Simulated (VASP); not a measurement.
# NbRu (P4/mmm) in VASP: further runs

Runs on NbRu. Level: r2SCAN. Tasks: single point.

Program: VASP 6.6.1. These are calculated values, not measurements. Logs are shortened: lines on timing, memory, paths and dates and some standing lists are left out, and cuts for length are marked.

### Step 1. The cell of the first run

The structure is tetragonal, space group P4/mmm (No. 123). The conventional cell has a = 3.232 Å, b = 3.232 Å, c = 2.913 Å, α = 90.00°, β = 90.00°, γ = 90.00°. Nb (site symmetry 4/mmm) has 8 Ru at 2.71 Å and 6 Nb at 2.91 to 3.23 Å within 3.6 Å. Ru (site symmetry 4/mmm) has 8 Nb at 2.71 Å and 6 Ru at 2.91 to 3.23 Å within 3.6 Å.

### Step 2. Single point, r2SCAN

Input file POSCAR:

```
NbRu
1.0
    3.2316520350      0.0000000000      0.0000000000
    0.0000000000      3.2316520350      0.0000000000
    0.0000000000      0.0000000000      2.9127957009
Nb Ru
1 1
Direct
    0.0000000000      0.0000000000      0.0000000000
    0.5000000000      0.5000000000      0.5000000000
```

Input file INCAR.step1:

```
ALGO = Normal
EDIFF = 1E-4
ENCUT = 520
GGA = PE
ISMEAR = 0
LASPH = True
LCHARG = False
LREAL = False
LWAVE = True
NBANDS = 20
NELM = 60
PREC = Accurate
SIGMA = 0.15
```

Input file INCAR.step2:

```
ALGO = Normal
EDIFF = 1E-6
ENCUT = 520
ISIF = 2
ISMEAR = 0
ISTART = 1
LASPH = True
LCHARG = False
LMIXTAU = True
LREAL = False
LWAVE = False
METAGGA = R2SCAN
NBANDS = 20
NELM = 60
PREC = Accurate
SIGMA = 0.15
```

Input file KPOINTS:

```
k-points
0
Gamma
  18 18 16
```

Potentials or basis: VASP PAW PBE potentials, release 64 (Nb_sv, Ru_pv).

Command:

```sh
$ cat potpaw_PBE.64/Nb_sv/POTCAR potpaw_PBE.64/Ru_pv/POTCAR > POTCAR
$ cp INCAR.step1 INCAR
$ mpirun -np 1 vasp_std > vasp.out
$ cp INCAR.step2 INCAR
$ mpirun -np 1 vasp_std > vasp.out
```

OUTCAR:

```text
EDIFF = 1E-6
   ENCUT = 520
   ISIF = 2
   ISMEAR = 0
   ISTART = 1
   LASPH = True
   LREAL = False
   METAGGA = R2SCAN
   NELM = 60
   PREC = Accurate

 ion  position               nearest neighbor table
   1  0.000  0.000  0.000-   2 2.71   2 2.71   2 2.71   2 2.71   2 2.71   2 2.71   2 2.71   2 2.71

   2  0.500  0.500  0.500-   1 2.71   1 2.71   1 2.71   1 2.71   1 2.71   1 2.71   1 2.71   1 2.71

  LATTYP: Found a simple tetragonal cell.
 ALAT       =     3.2316520350
 C/A-ratio  =     0.9013333333

  Lattice vectors:

 A1 = (   3.2316520350,   0.0000000000,   0.0000000000)
 A2 = (   0.0000000000,   3.2316520350,   0.0000000000)
 A3 = (   0.0000000000,   0.0000000000,   2.9127957009)

Analysis of symmetry for initial positions (statically):
=====================================================================
 Subroutine PRICEL returns:
 Original cell was already a primitive cell.

 Routine SETGRP: Setting up the symmetry group for a
 simple tetragonal supercell.

 Subroutine GETGRP returns: Found 16 space group operations
 (whereof 16 operations were pure point group operations)
 out of a pool of 16 trial point group operations.

The static configuration has the point symmetry D_4h.

Analysis of symmetry for dynamics (positions and initial velocities):
=====================================================================
 Subroutine PRICEL returns:
 Original cell was already a primitive cell.

 Routine SETGRP: Setting up the symmetry group for a
 simple tetragonal supercell.

 Subroutine GETGRP returns: Found 16 space group operations
 (whereof 16 operations were pure point group operations)
 out of a pool of 16 trial point group operations.

The dynamic configuration has the point symmetry D_4h.

 Subroutine INISYM returns: Found 16 space group operations
 (whereof 16 operations are pure point group operations),
 and found     1 'primitive' translations

----------------------------------------------------------------------------------------

                                     Primitive cell

  volume of cell :      30.4200

  direct lattice vectors                    reciprocal lattice vectors
     3.231652035  0.000000000  0.000000000     0.309439256  0.000000000  0.000000000
     0.000000000  3.231652035  0.000000000     0.000000000  0.309439256  0.000000000
     0.000000000  0.000000000  2.912795701     0.000000000  0.000000000  0.343312784

  length of vectors
     3.231652035  3.231652035  2.912795701     0.309439256  0.309439256  0.343312784

  position of ions in fractional coordinates (direct lattice)
     0.000000000  0.000000000  0.000000000
     0.500000000  0.500000000  0.500000000

  ion indices of the primitive-cell ions
   primitive index   ion index
                 1           1
                 2           2

----------------------------------------------------------------------------------------

 KPOINTS: k-points

Automatic generation of k-mesh.
 Grid dimensions read from file:
 generate k-points for:   18   18   16

 Generating k-lattice:

  Cartesian coordinates                     Fractional coordinates (reciprocal lattice)
     0.017191070  0.000000000  0.000000000     0.055555556  0.000000000  0.000000000
     0.000000000  0.017191070  0.000000000     0.000000000  0.055555556  0.000000000
     0.000000000  0.000000000  0.021457049     0.000000000  0.000000000  0.062500000

  Length of vectors
     0.017191070  0.017191070  0.021457049

  Shift w.r.t. Gamma in fractional coordinates (k-lattice)
     0.000000000  0.000000000  0.000000000

 Subroutine IBZKPT returns following result:
 ===========================================

 Found    495 irreducible k-points:

 Following reciprocal coordinates:
            Coordinates               Weight
  0.000000  0.000000  0.000000      1.000000
  0.055556  0.000000  0.000000      4.000000
  0.111111  0.000000  0.000000      4.000000
  0.166667  0.000000  0.000000      4.000000
  0.222222  0.000000  0.000000      4.000000
  0.277778  0.000000  0.000000      4.000000
[... 16 lines left out ...]
  0.277778  0.111111  0.000000      8.000000
  0.333333  0.111111  0.000000      8.000000
 [... further k-points ...]
   k-points           NKPTS =    495   k-points in BZ     NKDIM =    495   number of bands    NBANDS=     20
   number of dos      NEDOS =    301   number of ions     NIONS =      2
   total plane-waves  NPLWV =  13824
   dimension x,y,z NGX =    24 NGY =   24 NGZ =   24
   dimension x,y,z NGXF=    48 NGYF=   48 NGZF=   48
   ions per type =               1   1
   NGX,Y,Z   is equivalent  to a cutoff of  12.35, 12.35, 13.70 a.u.
   NGXF,Y,Z  is equivalent  to a cutoff of  24.69, 24.69, 27.40 a.u.
 SYSTEM =  unknown system
   PREC   = accura    normal or accurate (medium, high low for compatibility)
   ISTART =      1    job   : 0-new  1-cont  2-samecut
   ICHARG =      0    charge: 1-file 2-atom 10-const
   ISPIN  =      1    spin polarized calculation?
   LNONCOLLINEAR =      F non collinear calculations
   LSORBIT =      F    spin-orbit coupling
   LASPH  =      T    aspherical Exc in radial PAW
   ENCUT  =  520.0 eV  38.22 Ry    6.18 a.u.   6.01  6.01  5.42*2*pi/ulx,y,z
   NELM   =     60;   NELMIN=  2; NELMDL=  0     # of ELM steps
   EDIFF  = 0.1E-05   stopping-criterion for ELM
   LREAL  =      F    real-space projection
   EDIFFG = 0.1E-04   stopping-criterion for IOM
   NSW    =      0    number of steps for IOM
   IBRION =     -1    ionic relax: 0-MD 1-quasi-New 2-CG
   NFREE  =      0    steps in history (QN), initial steepest desc. (CG)
   ISIF   =      2    stress and relaxation
   ISYM   =      2    0-nonsym 1-usesym 2-fastsym
   POTIM  = 0.5000    time-step for ionic-motion
   TEBEG  =    0.0;   TEEND  =   0.0 temperature during run
   PSTRESS=    0.0 pullay stress
   NELECT =      27.0000    total number of electrons
   NUPDOWN=      -1.0000    fix difference up-down
   EMIN   =  10.00;   EMAX   =-10.00  energy-range for DOS
   EFERMI =   0.00;   METHOD = LEGACY
   ISMEAR =     0;   SIGMA  =   0.15  broadening in eV -4-tet -1-fermi 0-gaus
   EFERMI_NEDOS =   21; number of points for ismear=-14 and -15
   IALGO  =     38    algorithm
   IMIX   =      4    mixing-type and parameters
     AMIX     =   0.40;   BMIX     =  1.00
     AMIX_MAG =   1.60;   BMIX_MAG =  1.00
  volume/ion in A,a.u.               =      15.21       102.64
  Fermi-wavevector in a.u.,A,eV,Ry     =   1.573293  2.973093 33.677844  2.475252
  Thomas-Fermi vector in A             =   2.674599
   LORBIT       =      0    0 simple, 1 ext, 2 COOP (PROOUT), +10 PAW based schemes
   METAGGA = R2SCAN    functional components
   LHFCALC =     F    Hartree Fock is set to
   AEXX    =    0.0000 exact exchange contribution
   IVDW    =     0    specifies the selected vdW correction
   LEPSILON=     F    determine dielectric tensor
   LRPA    =     F    only Hartree local field effects (RPA)
 non-spin polarized calculation
 Gauss-broadening in eV      SIGMA  =   0.15
  energy-cutoff  :      520.00
  volume of cell :       30.42
 maximum number of plane-waves:       840
   NGX = 13   NGY = 13   NGZ = 11

 number of electron      27.0000005 magnetization

 Free energy of the ion-electron system (eV)
  ---------------------------------------------------
  ext. energy  EPLUGINS =         0.00000000
  ---------------------------------------------------
  free energy    TOTEN  =       -50.66077258 eV

  energy without entropy =      -50.63356184  energy(sigma->0) =      -50.64716721

 E-fermi :  13.1075     XC(G=0): -14.6383

 val. band max:       13.1071487351   @ k =   0.4444   0.3333   0.4375
 cond. band min:      13.1094199123   @ k =   0.5000   0.2778   0.3125
 fundamental gap:      0.0022711772
 Fermi energy:        13.1074629018

 k-point     1 :       0.0000    0.0000    0.0000
  band No.  band energies     occupation
      1     -44.1468      2.00000
      2     -31.3066      2.00000
      3     -31.3066      2.00000
      4     -31.0970      2.00000
      5     -19.3336      2.00000
      6     -19.3336      2.00000
[... 12 lines left out ...]
     19      21.4663      0.00000
     20      21.4663      0.00000

 k-point     2 :       0.0556    0.0000    0.0000
  band No.  band energies     occupation
      1     -44.1462      2.00000
      2     -31.3088      2.00000
      3     -31.3061      2.00000
      4     -31.0966      2.00000
      5     -19.3458      2.00000
      6     -19.3341      2.00000
[... 12 lines left out ...]
     19      21.2744      0.00000
     20      21.7854      0.00000

 k-point     3 :       0.1111    0.0000    0.0000
  band No.  band energies     occupation
      1     -44.1445      2.00000
      2     -31.3149      2.00000
      3     -31.3044      2.00000
      4     -31.0954      2.00000
      5     -19.3809      2.00000
      6     -19.3355      2.00000
[... 12 lines left out ...]
     19      20.7523      0.00000
     20      22.5844      0.00000

 k-point     4 :       0.1667    0.0000    0.0000
  band No.  band energies     occupation
      1     -44.1418      2.00000
      2     -31.3243      2.00000
      3     -31.3019      2.00000
      4     -31.0936      2.00000
      5     -19.4342      2.00000
      6     -19.3377      2.00000
[... 12 lines left out ...]
     19      20.0219      0.00000
     20      21.8606      0.00000

 k-point     5 :       0.2222    0.0000    0.0000
  band No.  band energies     occupation
      1     -44.1386      2.00000
      2     -31.3358      2.00000
      3     -31.2987      2.00000
      4     -31.0915      2.00000
      5     -19.4991      2.00000
      6     -19.3403      2.00000
[... 12 lines left out ...]
     19      19.2155      0.00000
     20      21.8606      0.00000
[... 353 lines left out ...]
      6     -19.3750      2.00000
[... 12 lines left out ...]
     19      20.6852      0.00000
     20      21.8600      0.00000

 k-point    22 :       0.2222    0.1111    0.0000
  band No.  band energies     occupation
      1     -44.1355      2.00000
      2     -31.3383      2.00000
      3     -31.3073      2.00000
      4     -31.0901      2.00000
      5     -19.4978      2.00000
      6     -19.3771      2.00000
[... 12 lines left out ...]
     19      19.8521      0.00000
     20      21.8603      0.00000

 k-point    23 :       0.2778    0.1111    0.0000
  band No.  band energies     occupation
      1     -44.1318      2.00000
      2     -31.3508      2.00000
      3     -31.3058      2.00000
      4     -31.0879      2.00000
      5     -19.5620      2.00000
      6     -19.3784      2.00000
[... 12 lines left out ...]
     19      18.9972      0.00000
     20      21.8603      0.00000

 k-point    24 :       0.3333    0.1111    0.0000
  band No.  band energies     occupation
      1     -44.1282      2.00000
      2     -31.3625      2.00000
      3     -31.3043      2.00000
      4     -31.0858      2.00000
      5     -19.6220      2.00000
      6     -19.3794      2.00000
[... 12 lines left out ...]
     19      18.2477      0.00000
     20      21.8604      0.00000

 [... further k-points ...]

------------------------ aborting loop because EDIFF is reached ----------------------------------------

  FORCE on cell =-STRESS in cart. coord.  units (eV):
  Direction    XX          YY          ZZ          XY          YZ          ZX
  --------------------------------------------------------------------------------------
  -------------------------------------------------------------------------------------
  Total        1.4505767      1.4505767      2.9494266      0.0000000      0.0000000     -0.0000000
  in kB       76.3997750     76.3997750    155.3420270      0.0000000      0.0000000     -0.0000000
  external PRESSURE =     102.7138590 kB  Pullay stress =       0.0000000 kB

 VOLUME and BASIS-vectors are now :
 -----------------------------------------------------------------------------
  energy-cutoff  :      520.00
  volume of cell :       30.42
      direct lattice vectors                 reciprocal lattice vectors
     3.231652035  0.000000000  0.000000000     0.309439256  0.000000000  0.000000000
     0.000000000  3.231652035  0.000000000     0.000000000  0.309439256  0.000000000
     0.000000000  0.000000000  2.912795701     0.000000000  0.000000000  0.343312784

 POSITION                                       TOTAL-FORCE (eV/Angst)
 -----------------------------------------------------------------------------------
      0.00000      0.00000      0.00000         0.000000      0.000000      0.000000
      1.61583      1.61583      1.45640         0.000000      0.000000      0.000000
 -----------------------------------------------------------------------------------
    total drift:                                0.000000     -0.000000     -0.000000

  FREE ENERGIE OF THE ION-ELECTRON SYSTEM (eV)
  ---------------------------------------------------
  free  energy   TOTEN  =       -50.6607725766 eV

  energy  without entropy=      -50.6335618398  energy(sigma->0) =      -50.64716721
```

It took 19 min on 1 thread of Oxide Virtual Turin-like, shared host; peak memory 0.36 GiB.

What came out:

```
Free energy            : -50.6608 eV
Pressure               : 10.3 GPa
Band gap on the k mesh : zero (an odd number of electrons rules out a gap without spin polarisation)
```

Stress tensor (GPa, compression positive):
```
 7.64  0.00  0.00
 0.00  7.64  0.00
 0.00  0.00 15.53
```

Caveat: the stress differs along the axes, from 8 to 16 GPa; the PAW data sets were made with another functional, which shifts forces and pressure a little.

### Step 3. Single point, r2SCAN

Input file POSCAR:

```
NbRu
1.0
    2.7487809812      0.0000000000      0.0000000000
    0.0000000000      2.7487809812      0.0000000000
    0.0000000000      0.0000000000      4.0260478772
Nb Ru
1 1
Direct
    0.0000000000      0.0000000000      0.0000000000
    0.5000000000      0.5000000000      0.5000000000
```

Input file INCAR.step1:

```
PREC = Accurate
ENCUT = 520
ISMEAR = 0
SIGMA = 0.15
LREAL = F
LASPH = T
NELM = 60
NBANDS = 20
GGA = PE
ALGO = Normal
EDIFF = 1E-4
LWAVE = T
LCHARG = F
```

Input file INCAR.step2:

```
PREC = Accurate
ENCUT = 520
EDIFF = 1E-7
ISMEAR = 0
SIGMA = 0.15
LREAL = F
LASPH = T
NELM = 60
ALGO = Normal
ISIF = 2
LWAVE = F
LCHARG = F
METAGGA = R2SCAN
LMIXTAU = T
NBANDS = 20
ISTART = 1
```

Input file KPOINTS:

```
Automatic mesh
0
Gamma
  18 18 16
```

Potentials or basis: VASP PAW PBE potentials, release 64 (Nb_sv, Ru_pv).

Command:

```sh
$ cat potpaw_PBE.64/Nb_sv/POTCAR potpaw_PBE.64/Ru_pv/POTCAR > POTCAR
$ cp INCAR.step1 INCAR
$ mpirun -np 1 vasp_std > vasp.out
$ cp INCAR.step2 INCAR
$ mpirun -np 1 vasp_std > vasp.out
```

Run time: 16 min. Hardware: 1 thread of Oxide Virtual Turin-like, shared host; peak memory 0.36 GiB.

The run converged. Its results:

```yaml
Free_energy: -50.3316 eV
Pressure: 8.4 GPa
Band_gap_on_the_k_mesh: zero (an odd number of electrons rules out a gap without spin polarisation)
```

Stress tensor (GPa, compression positive):
```
13.83  0.00  0.00
 0.00 13.83  0.00
 0.00  0.00 -2.47
```

Levels at points of the mesh, in eV from the Fermi level:
```csv
k point,band 10,band 11,band 12,band 13,band 14,band 15,band 16,band 17,band 18,band 19
"(0.00, 0.00, 0.00)",-4.90,-1.31,-1.31,-1.28,0.89,1.44,3.87,5.02,5.02,5.38
"(0.50, 0.00, 0.00)",-2.69,-2.49,-1.99,-1.31,-0.84,-0.04,1.84,3.52,4.61,8.40
"(0.50, 0.50, 0.00)",-4.95,-4.95,2.51,2.68,4.30,4.30,4.55,4.55,4.98,7.20
"(0.00, 0.00, 0.50)",-3.95,-2.77,-1.32,-0.34,-0.34,0.74,1.02,2.71,2.71,5.11
"(0.50, 0.00, 0.50)",-2.25,-1.51,-1.20,-0.71,1.39,1.97,2.75,3.76,4.83,5.24
"(0.50, 0.50, 0.50)",-2.78,-2.78,-1.71,-1.71,-0.48,2.51,2.85,7.20,9.37,11.08
```

Caveat: the stress differs along the axes, from -2 to 14 GPa; the PAW data sets were made with another functional, which shifts forces and pressure a little.
